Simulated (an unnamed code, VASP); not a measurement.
# Cross-check of Rh (fcc) between VASP and the unnamed code

Wanted: the spread between two codes on one cell, functional and k mesh. The cell is taken from a series of runs on this material, whose earlier steps may have relaxed, scaled, displaced or heated it; both programs get it as it stands.

Calculated with the unnamed code; plane waves, with VASP 6.6.1 beside it; r2SCANh with an exact-exchange share of 0.1.

## Step 1: The starting structure

Symmetry: Fm-3m, No. 225, cubic system. The conventional cell has a = 3.800 Å, b = 3.800 Å, c = 3.800 Å, α = 90.00°, β = 90.00°, γ = 90.00°. Nearest to Rh lie 12 Rh at 2.69 Å.

## Step 2: VASP: single point, r2SCANh with an exact-exchange share of 0.1

With cell and atoms fixed, the geometry can't cause a difference; cores, projectors, grids and the points listed under the comparison can.

Lines of VASP's logs that name or quote its potential files are left out.

The run reads the wave functions of an earlier VASP run, which isn't shown here.

The input, INCAR:

```
SYSTEM = Rh
PREC = Accurate
ENCUT = 400
EDIFF = 1E-06
NELM = 100
ISMEAR = -1
SIGMA = 0.05
LREAL = .FALSE.
ALGO = Normal
LHFCALC = .TRUE.
AEXX = 0.1
METAGGA = R2SCAN
LASPH = .TRUE.
NBANDS = 13
PRECFOCK = Fast
LORBIT = 11
LWAVE = .FALSE.
LCHARG = .FALSE.
KPAR = 8
ISIF = 2
```

The input, POSCAR:

```
Rh
1.0
    0.0000000000      1.8998989917      1.8998989917
    1.8998989917      0.0000000000      1.8998989917
    1.8998989917      1.8998989917      0.0000000000
Rh
1
Direct
    0.0000000000      0.0000000000      0.0000000000
```

The input, KPOINTS:

```
Automatic mesh
0
Gamma
10 10 10
0 0 0
```

PAW data sets: Rh_pv (PBE family, release 64).

Run with:

```console
mpirun -np 8 vasp_std
```

Numbers of over 12 decimals in the logs are rounded to 6 here.

Log:

```text
[banner, memory and clock lines left out]
running    8 mpi-ranks, on    1 nodes
 distrk:  each k-point on    1 cores,    8 groups
 distr:  one band on    1 cores,    1 groups

 POSCAR found type information on POSCAR Rh
 POSCAR found :  1 types and       1 ions
|                                                                             |
|           W    W    AA    RRRRR   N    N  II  N    N   GGGG   !!!           |
|           W    W   A  A   R    R  NN   N  II  NN   N  G    G  !!!           |
|           W    W  A    A  R    R  N N  N  II  N N  N  G       !!!           |
|           W WW W  AAAAAA  RRRRR   N  N N  II  N  N N  G  GGG   !            |
|           WW  WW  A    A  R   R   N   NN  II  N   NN  G    G                |
|           W    W  A    A  R    R  N    N  II  N    N   GGGG   !!!           |
|                                                                             |
|     For optimal performance we recommend to set                             |
|       NCORE = 2 up to number-of-cores-per-socket                            |
|     NCORE specifies how many cores store one orbital (NPAR=cpu/NCORE).      |
|     This setting can greatly improve the performance of VASP for DFT.       |
|     The default, NCORE=1 might be grossly inefficient on modern             |
|     multi-core architectures or massively parallel machines. Do your        |
|     Unfortunately you need to use the default for GW and RPA                |
|     calculations (for HF NCORE is supported but not extensively tested      |
|     yet).                                                                   |
|                                                                             |

|                                                                             |
|               ----> ADVICE to this user running VASP <----                  |
|                                                                             |
|     You enforced a specific xc type in the INCAR file but a different       |
|     [... a line on the potential file left out ...]
|     I HOPE YOU KNOW WHAT YOU ARE DOING!                                     |
|                                                                             |

 LDA part: xc-table for (None), standard interpolation
 found WAVECAR, reading the header
 POSCAR, INCAR and KPOINTS ok, starting setup
 FFT: planning ... GRIDC
 FFT: planning ... GRID_SOFT
 FFT: planning ... GRID
 reading WAVECAR
 the WAVECAR file was read successfully
 initial charge from wavefunction
 entering main loop
       N       E                     dE             d eps       ncg     rms          rms(c)
DAV:   1    -0.233009879318E+02   -0.23301E+02   -0.53124E-02  1302   0.356E+00    0.301E-01
DAV:   2    -0.233073383143E+02   -0.63504E-02   -0.64980E-03  1422   0.682E-01    0.276E-01
DAV:   3    -0.233098325259E+02   -0.24942E-02   -0.93336E-04  1472   0.174E-01    0.237E-01
DAV:   4    -0.233112767511E+02   -0.14442E-02   -0.34924E-04  1282   0.898E-02    0.180E-01
DAV:   5    -0.233115288671E+02   -0.25212E-03   -0.99903E-05  1302   0.515E-02    0.121E-01
DAV:   6    -0.233115569873E+02   -0.28120E-04   -0.19330E-05  1272   0.297E-02    0.771E-02
DAV:   7    -0.233115664809E+02   -0.94936E-05   -0.54356E-06  1277   0.194E-02    0.480E-02
DAV:   8    -0.233115709680E+02   -0.44871E-05   -0.22284E-06  1249   0.131E-02    0.297E-02
DAV:   9    -0.233115730823E+02   -0.21143E-05   -0.10111E-06  1193   0.888E-03    0.183E-02
DAV:  10    -0.233115740478E+02   -0.96544E-06   -0.47355E-07   894   0.616E-03
   1 F= -.23311574E+02 E0= -.23310426E+02  d E =-.229571E-02
```

Parts of OUTCAR (step 2):

```text
ion  position               nearest neighbor table
   1  0.000  0.000  0.000-

  LATTYP: Found a face centered cubic cell.
 ALAT       =     3.7997979834

 Subroutine GETGRP returns: Found 48 space group operations
 (whereof 48 operations were pure point group operations)

The static configuration has the point symmetry O_h .

 Found     47 irreducible k-points:

   k-points           NKPTS =     47   k-points in BZ     NKDIM =   1000   number of bands    NBANDS=     13

   dimension x,y,z NGX =    18 NGY =   18 NGZ =   18
   dimension x,y,z NGXF=    36 NGYF=   36 NGZF=   36

   ENCUT  =  400.0 eV  29.40 Ry    5.42 a.u.   4.38  4.38  4.38*2*pi/ulx,y,z

   NELECT =      15.0000    total number of electrons

 k-points in reciprocal lattice and weights: Automatic mesh
   0.00000000  0.00000000  0.00000000       0.001
   0.10000000  0.00000000  0.00000000       0.008
   0.20000000  0.00000000  0.00000000       0.008
   0.30000000  0.00000000  0.00000000       0.008
   0.40000000  0.00000000  0.00000000       0.008
   0.50000000  0.00000000  0.00000000       0.004
   0.10000000  0.10000000  0.00000000       0.006
   0.20000000  0.10000000  0.00000000       0.024
   0.30000000  0.10000000  0.00000000       0.024
[...]
-0.30000000  0.40000000  0.20000000       0.024
  -0.30000000  0.50000000  0.20000000       0.012

  exchange ACFDT corr.  =         0.00000000  see jH, gK, PRB 81, 115126

 average (electrostatic) potential at core
       1 -72.6934

 E-fermi :  11.6475

 k-point     1 :       0.0000    0.0000    0.0000
  band No.  band energies     occupation
    ...
      5       8.0449      2.00000
      6       8.0449      2.00000
      7       8.0449      2.00000
      8      10.0889      2.00000
      9      10.0889      2.00000
     10      28.8794      0.00000
     11      31.7627      0.00000
     12      34.7425      0.00000
     13      34.7425      0.00000

 k-point     2 :       0.1000    0.0000    0.0000
  band No.  band energies     occupation
    ...
      5       7.8728      2.00000
      6       8.2093      2.00000
      7       8.2093      2.00000
      8      10.0182      2.00000
      9      10.0182      2.00000
     10      29.4654      0.00000
     11      31.7620      0.00000
     12      32.8308      0.00000
     13      35.3509      0.00000

 k-point     3 :       0.2000    0.0000    0.0000
  band No.  band energies     occupation
    ...
      5       7.7227      2.00000
      6       8.4275      2.00000
      7       8.4275      2.00000
      8      10.1224      2.00000
      9      10.1224      2.00000
     10      29.6927      0.00000
     11      30.5741      0.00000
     12      31.7636      0.00000
     13      36.9676      0.00000

  Total       -0.3039995     -0.3039995     -0.3039995     -0.0000000      0.0000000     -0.0000000
  in kB      -35.5109174    -35.5109174    -35.5109174     -0.0000000      0.0000000     -0.0000000
  external PRESSURE =     -35.5109174 kB  Pullay stress =       0.0000000 kB

  energy-cutoff  :      400.00
  volume of cell :       13.72
      direct lattice vectors                 reciprocal lattice vectors
     0.000000000  1.899898992  1.899898992    -0.263171886  0.263171886  0.263171886
     1.899898992  0.000000000  1.899898992     0.263171886 -0.263171886  0.263171886
     1.899898992  1.899898992  0.000000000     0.263171886  0.263171886 -0.263171886

 POSITION                                       TOTAL-FORCE (eV/Angst)
 -----------------------------------------------------------------------------------
      0.00000      0.00000      0.00000        -0.000000      0.000000      0.000000
 -----------------------------------------------------------------------------------
    total drift:                               -0.000000     -0.000000     -0.000000

  FREE ENERGIE OF THE ION-ELECTRON SYSTEM (eV)
  ---------------------------------------------------
  free  energy   TOTEN  =       -23.3115740478 eV

  energy  without entropy=      -23.3092783365  energy(sigma->0) =      -23.31042619

 total charge
# of ion       s       p       d       tot
------------------------------------------
    1        0.421   6.303   7.097  13.820

[... 3 further parts left out ...]
```

This run has no spin polarisation. Its electron count is odd, so without a moment it is a metal by construction.

## Step 3: unnamed code: single point, r2SCANh with an exact-exchange share of 0.1

The unnamed code runs on its default PAW (the set named soft_2) files.

The same cell, functional, mesh and smearing now go to the unnamed code.

The input, input.yaml:

```yaml
crystal:
  lattice:
    - [0.0, 1.8998989917, 1.8998989917]
    - [1.8998989917, 0.0, 1.8998989917]
    - [1.8998989917, 1.8998989917, 0.0]
  atoms:
    - { symbol: Rh, position: [0.0, 0.0, 0.0] }
basis:
  ecutwfc: 500
  xc_grid: 2
hamiltonian:
  xc: r2scanh
kpoints:
  mp_grid: { grid: [10, 10, 10] }
scf:
  occupations: { method: fermi_dirac, width: 0.05 }
  max_iter: 150
output:
  forces: true
  stress: true
checkpoint:
  write: "../Rh.r2scanh.run"
  compress: false
  write_wavefunctions: false
  write_every: 100000
```

Run with:

```console
dft run input.yaml --threads 8 --pin off --max-ram 13189MiB --backend cpu --events-out ev --progress --plain --runs-dir out
```

Log:

```text
Warning: output.stress: scf.convergence.dr2_threshold = 1e-7 eV (the SCF's general default) is looser than the 1e-10 eV advised for a printed stress (1e-10 eV for each atom of the cell: 1). What an SCF threshold leaves in a stress goes as its square root, and in the free energy as the threshold itself, and one threshold admits the most on a small cell: [figures from the program's tests cut] Set scf.convergence.dr2_threshold to 1e-10 eV or tighter. The threshold is an SCF's pass mark: one that does not reach it within its budget of iterations ends unconverged, or closes short of it on a stop that the run arms, and scf.convergence.dr2_threshold's page says what that costs each kind of run
Warning: output.stress: scf.exx.energy_threshold = 1e-6 eV is looser than the 1e-8 eV advised for a stress under a hybrid functional (1e-8 eV for each atom of the cell: 1). Every SCF of the exchange loop can meet its threshold on dr2 while the loop round them stops early: no threshold on dr2 bounds what that leaves in the stress. Set scf.exx.energy_threshold to 1e-8 eV or tighter. The threshold is the loop's pass mark: a loop that does not reach it within its budget of cycles ends unconverged, and scf.exx.energy_threshold's page has the law
Engine: dft, aarch64-unknown-linux-gnu
Pseudopotentials: kind: paw
Pseudopotential: Rh, paw, valence charge 17, recommended cutoff 500 eV (meta_gga), Rh.paw
Functional definition: r2SCANh
  parameter a = 0.1
  parameter k0 = 0.174
  parameter k1 = 0.065
  parameter a1 = 4.9479
  exchange = (1 - a)*r2scan_x(k0 = k0, k1 = k1, a1 = a1) + a*exact_x
  correlation = r2scan_c
Crystal: 1 atoms, lattice volume = 13.716 Å³
Basis set: ecut = 500 eV, 331 PW (Γ), exchange–correlation on 40×40×40 points (8 copies of the dense FFT grid, shifted against one another)
Bands: 13, of which v1, the nominal top of the filled ones, is band 9 counted from 1 (8 counted from 0)
Symmetry: 48 space group operations
Space group: Fm-3m (ITA 225), of the structure as read, at distance tolerance 2.4e-5 Å
k-points: 47 of 1000
Non-local potential: Rh, projectors of the file, l = 0: 3, l = 1: 2, l = 2: 2, l = 3: 1
PAW form: soft (Blöchl's): semilocal exchange-correlation on the pseudo side does not see the compensation charge
PAW frozen core: Rh, regenerated for the run's functional, and the local potential with it (the file was generated under x = pbe(κ = 0.804, μ = 0.219515), c = pbe(β = 0.066725))
PAW one-centre angular grid: Rh, 590 points (default); XC on 160 Gauss nodes
Initial density: superposition of atomic densities (neutral atoms: chi_scale 0, normalization atom), corrected by the library's trained network
Initial wavefunctions: pseudopotential atomic-orbital guess
Functional: x = r2scan, c = r2scan; τ floored in thin density (d = 2e-4 eV/Å³), warm-up for x = 0.9 r2scan + 0.1 exact, c = r2scan; τ floored in thin density (d = 2e-4 eV/Å³)
SCF iter   1: F=—  HF=-6415.277578 eV  |F-HF|=—  |Δ(HF+E_count)|=         —  Δρ=1.14e-2  dr2=4.03e-3  dr2_τ=1.04e-2  ethr=1.77e-3  ⟨swp⟩=7.4  Hψ=2649  notcnv=0
preconditioner: auto → none  [metal: Δε(μ)=0.094 eV  Ē_g=14.732 eV  σ=0.050 eV  W_gap=0.41  n_scr=0 (ndim 8)  ℏωp=30.1 eV  f_vac=0.000  D(μ)=1.47/eV (n_scr^D=14)]
SCF iter   2: F=—  HF=-6415.289053 eV  |F-HF|=—  |Δ(HF+E_count)|=   1.15e-2  Δρ=6.20e-3  dr2=1.44e-3  dr2_τ=1.62e-4  ethr=2.37e-5  ⟨swp⟩=3.1  Hψ=1493  notcnv=0  defer=2
SCF iter   3: F=—  HF=-6415.289604 eV  |F-HF|=—  |Δ(HF+E_count)|=   5.51e-4  Δρ=2.22e-3  dr2=6.06e-4  dr2_τ=5.76e-5  ethr=8.46e-6  ⟨swp⟩=3.0  Hψ=1414  notcnv=0
iter 4 solved again at ethr=4.48e-8 eV; its pass at ethr=3.56e-6 eV (dr2=7.61e-6 eV) is discarded
SCF iter   4: F=—  HF=-6415.289426 eV  |F-HF|=—  |Δ(HF+E_count)|=   1.78e-4  Δρ=3.98e-4  dr2=8.02e-6  dr2_τ=4.51e-6  ethr=4.48e-8  ⟨swp⟩=3.0  Hψ=2413  notcnv=0
SCF iter   5: F=—  HF=-6415.289428 eV  |F-HF|=—  |Δ(HF+E_count)|=   1.96e-6  Δρ=1.06e-4  dr2=2.26e-7  dr2_τ=2.90e-8  ethr=4.48e-8  ⟨swp⟩=3.0  Hψ=1212  notcnv=0
SCF iter   6: F=—  HF=-6415.289429 eV  |F-HF|=—  |Δ(HF+E_count)|=   4.69e-7  Δρ=1.25e-5  dr2=4.04e-9  dr2_τ=2.19e-9  ethr=1.33e-9  ⟨swp⟩=3.0  Hψ=1285  notcnv=0
SCF iter   7: F=-6415.289429 eV  HF=-6415.289429 eV  |F-HF|=7.09e-11  |Δ(HF+E_count)|=   4.12e-9  Δρ=1.78e-6  dr2=1.34e-10  dr2_τ=6.64e-11  ethr=2.38e-11  ⟨swp⟩=3.0  Hψ=1241  notcnv=0
SCF 1 converged in 7 iterations: F = -6415.289429 eV  dr2 = 1.34e-10
  greatest PAW one-centre occupation: 1.000 electrons in one spin orbital (limit 2), on the Rh atom at site 0 (counted from 0), in its partial waves of l = 0
Initial density: handed on by an earlier stage of this run
Initial wavefunctions: those handed on with the density
Functional: x = 0.9 r2scan + 0.1 exact, c = r2scan; τ floored in thin density (d = 2e-4 eV/Å³)
Frozen-core exchange: fock
iter 1 solved again at ethr=1.41e-5 eV; its pass at ethr=1.00e-1 eV (dr2=2.39e-3 eV) is discarded
SCF iter   1: F=—  HF=-6414.564964 eV  |F-HF|=—  |Δ(HF+E_count)|=         —  Δρ=8.80e-3  dr2=4.14e-3  dr2_τ=2.95e-4  ethr=1.41e-5  ⟨swp⟩=3.6  Hψ=2475  notcnv=0
preconditioner: auto → none  [insulator: Δε(μ)=0.200 eV  Ē_g=15.493 eV  σ=0.050 eV  W_gap=0.60  n_scr=0 (ndim 8)  ℏωp=30.1 eV  f_vac=0.000  D(μ)=0.82/eV (n_scr^D=8)]
SCF iter   2: F=—  HF=-6414.567627 eV  |F-HF|=—  |Δ(HF+E_count)|=   2.66e-3  Δρ=6.15e-3  dr2=2.07e-3  dr2_τ=6.92e-5  ethr=1.41e-5  ⟨swp⟩=3.0  Hψ=1165  notcnv=0
SCF iter   3: F=—  HF=-6414.569833 eV  |F-HF|=—  |Δ(HF+E_count)|=   2.21e-3  Δρ=4.01e-3  dr2=8.99e-4  dr2_τ=1.34e-5  ethr=4.33e-6  ⟨swp⟩=2.1  Hψ=1031  notcnv=0
SCF iter   4: F=—  HF=-6414.571162 eV  |F-HF|=—  |Δ(HF+E_count)|=   1.33e-3  Δρ=4.27e-4  dr2=1.37e-5  dr2_τ=1.58e-6  ethr=1.80e-6  ⟨swp⟩=3.0  Hψ=1101  notcnv=0
SCF iter   5: F=-6414.571167 eV  HF=-6414.571167 eV  |F-HF|=4.44e-8  |Δ(HF+E_count)|=   4.94e-6  Δρ=4.25e-5  dr2=1.50e-7  dr2_τ=8.27e-9  ethr=5.95e-8  ⟨swp⟩=3.0  Hψ=1336  notcnv=0
SCF 2 stopped early in 5 iterations: F = -6414.571167 eV  dr2 = 1.50e-7
hybrid outer 1: dexx = +1.101e-2 eV, tail = 3.59e-6 eV
Frozen-core exchange: fock
SCF iter   1: F=—  HF=-6414.571205 eV  |F-HF|=—  |Δ(HF+E_count)|=         —  Δρ=3.62e-5  dr2=2.34e-8  dr2_τ=3.21e-8  ethr=1.05e-7  ⟨swp⟩=3.7  Hψ=1631  notcnv=0
preconditioner: auto → none  [insulator: Δε(μ)=0.318 eV  Ē_g=15.554 eV  σ=0.050 eV  W_gap=0.91  n_scr=0 (ndim 8)  ℏωp=30.1 eV  f_vac=0.000  D(μ)=0.21/eV (n_scr^D=0)]
SCF iter   2: F=-6414.571205 eV  HF=-6414.571205 eV  |F-HF|=4.52e-9  |Δ(HF+E_count)|=   4.74e-8  Δρ=1.61e-5  dr2=4.84e-9  dr2_τ=5.19e-9  ethr=1.31e-10  ⟨swp⟩=3.6  Hψ=1454  notcnv=0
SCF 3 converged in 2 iterations: F = -6414.571205 eV  dr2 = 4.84e-9
  Residual-converged pass: ⟨swp⟩=3.0  Hψ=1254  notcnv=0  max |occ|·‖R‖ = 2.4e-6 eV (tolerance 2.4e-6 eV)  dr2=4.84e-9  dr2_τ=5.19e-9  dr2_onsite=6.90e-11  max |Δocc| = 2.8e-12
hybrid outer 2: dexx = +2.346e-8 eV, tail = 2.09e-8 eV, Δε = 5.78e-4 eV (about 5.48e-5 eV left of the loop's levels)
hybrid SCF converged: 2 outer / 7 inner (+7 warm-up), last move |dexx| = 2.35e-8 eV, tail = 2.09e-8 eV
Stability not checked: this state was not tested for a lower state beside it, because the functional holds exact exchange (a hybrid, or Hartree-Fock), whose exchange loop this test does not read (fock_operator; see scf.lower_state_search)
Free energy (F): -6414.571205 eV
Frozen-core exchange: fock
Harris-Foulkes:  -6414.571205 eV  (|F-HF|=4.52e-9)
Internal energy: -6414.568764 eV  (E = F + TS)
E sigma→0 (E₀):  -6414.569984 eV
Entropy (-TS):   -0.002442 eV (-2.442 meV/atom)
Fermi energy:    22.137416 eV
--- Per-component energies (eV) ---
  E_band       = -118.404478
  E_kinetic    = 573.409377
  E_local      = -1559.588489  (includes V_loc(G=0)·N_el)
  E_nonlocal   = 354.466235
  E_hartree    = 548.455075
  E_xc         = -197.197355
  E_vxc        = -284.067314  (∫ρ·V_xc dr)
  E_exx        = -27.641293  (= α·E_x^exact, valence–valence)
  E_paw        = -3595.302713  (= ΣΔE_a)
  E_vpaw       = -262.828715  (= ΣTr[D̂ρ^β])
  E_aug_tail   = 0.000694  (compensation charges beyond the density's cutoff)
  E_vtau       = 18.576102  (kinetic-family band-sum trace: ∫τ·v_τ [+ j·A + Jᵃ·Aᵃ] dr)
  E_ewald      = -2510.645611
  E_core_change = -0.524685  (= ΣΔE_core)
  E_smearing   = -0.002442  (= −TS)
  E_closure    = 0.000000  (closes the sum)
  Σ components = -6414.571205   (vs F -6414.571205, Δ=9.09e-13)
--- Forces (eV/Å), atoms counted from 1 ---
  atom   1  Rh    -0.00000000     0.00000000     0.00000000
  max |Σ_I F_I| component: 2.63e-31 eV/Å
--- Stress (GPa, compression-positive) ---
       -3.638424       0.000000      -0.000000
        0.000000      -3.638424       0.000000
        0.000000      -0.000000      -3.638424
  P = ⅓ Tr σ = -3.6384 GPa (-36.384 kbar)
--- Band table (eV; the first three rows and the last of 47) ---
  k-point 0: bands = [... 5 lower, 18.5439, 18.5439, 18.5439, 20.5817, 20.5817, 39.0976]
  k-point 1: bands = [... 5 lower, 18.3737, 18.7088, 18.7088, 20.5126, 20.5126, 39.6814]
  k-point 2: bands = [... 5 lower, 18.2253, 18.9254, 18.9254, 20.6153, 20.6153, 40.0628]
  k-point 46: bands = [... 5 lower, 16.9661, 18.8089, 20.6731, 23.4710, 31.3160, 34.1457]
  guard bands above this table: 2 of the run's 13 bands. The solve was not asked for them (output.publish_guard_bands: true or output.eigenvalues: true publishes all)
```

Elapsed: 7.2 s, on 8 threads of Arm Neoverse V2, shared host.

The run ends at a pressure of -3.64 GPa.

## Step 4: Side by side

Known differences besides the potentials themselves: exact exchange at q = 0 is treated differently, which shows on coarse meshes; VASP keeps PBE cores, the unnamed code makes them for the functional; the data sets hold 17 valence electrons in the unnamed code (on its default PAW (the set named soft_2) files) and 15 in VASP; the cutoff is 500 eV in the unnamed code and 400 eV in VASP; VASP takes a coarser grid for exact exchange (PRECFOCK = Fast). Total energies have different zeros and are not compared.

The two programs side by side:

```tsv
quantity	unnamed code	VASP	difference
pressure (GPa)	-3.64	-3.55	-0.09
```

## Step 5: Results

```
difference in pressure (single point, r2SCANh with an exact-exchange share of 0.1) : -0.087 GPa
```

In words: The difference in pressure is -0.087 GPa (single point, r2SCANh with an exact-exchange share of 0.1), within the 1 GPa picked in this series as the mark of a large difference. The data sets hold unlike numbers of valence electrons (17 in the unnamed code and 15 in VASP), so part of the differences may come from the potentials. How closely two codes agree says nothing of how well the functional describes the real material.

[Lines on the potential files, build, host, timing and source positions are cut from VASP's logs without a mark.]

[Logs are printed without paths, hosts, clocks, repeated set-up lines and the standing remarks that a program may print on its own settings, such as how far it seeks lower states.]

[Hosts, paths, dates, database ids (printed as entryN), source tags and the programs' standing remarks are cut or masked in the printed files.]

[VASP runs that did not converge can be left out without a line of their own.]
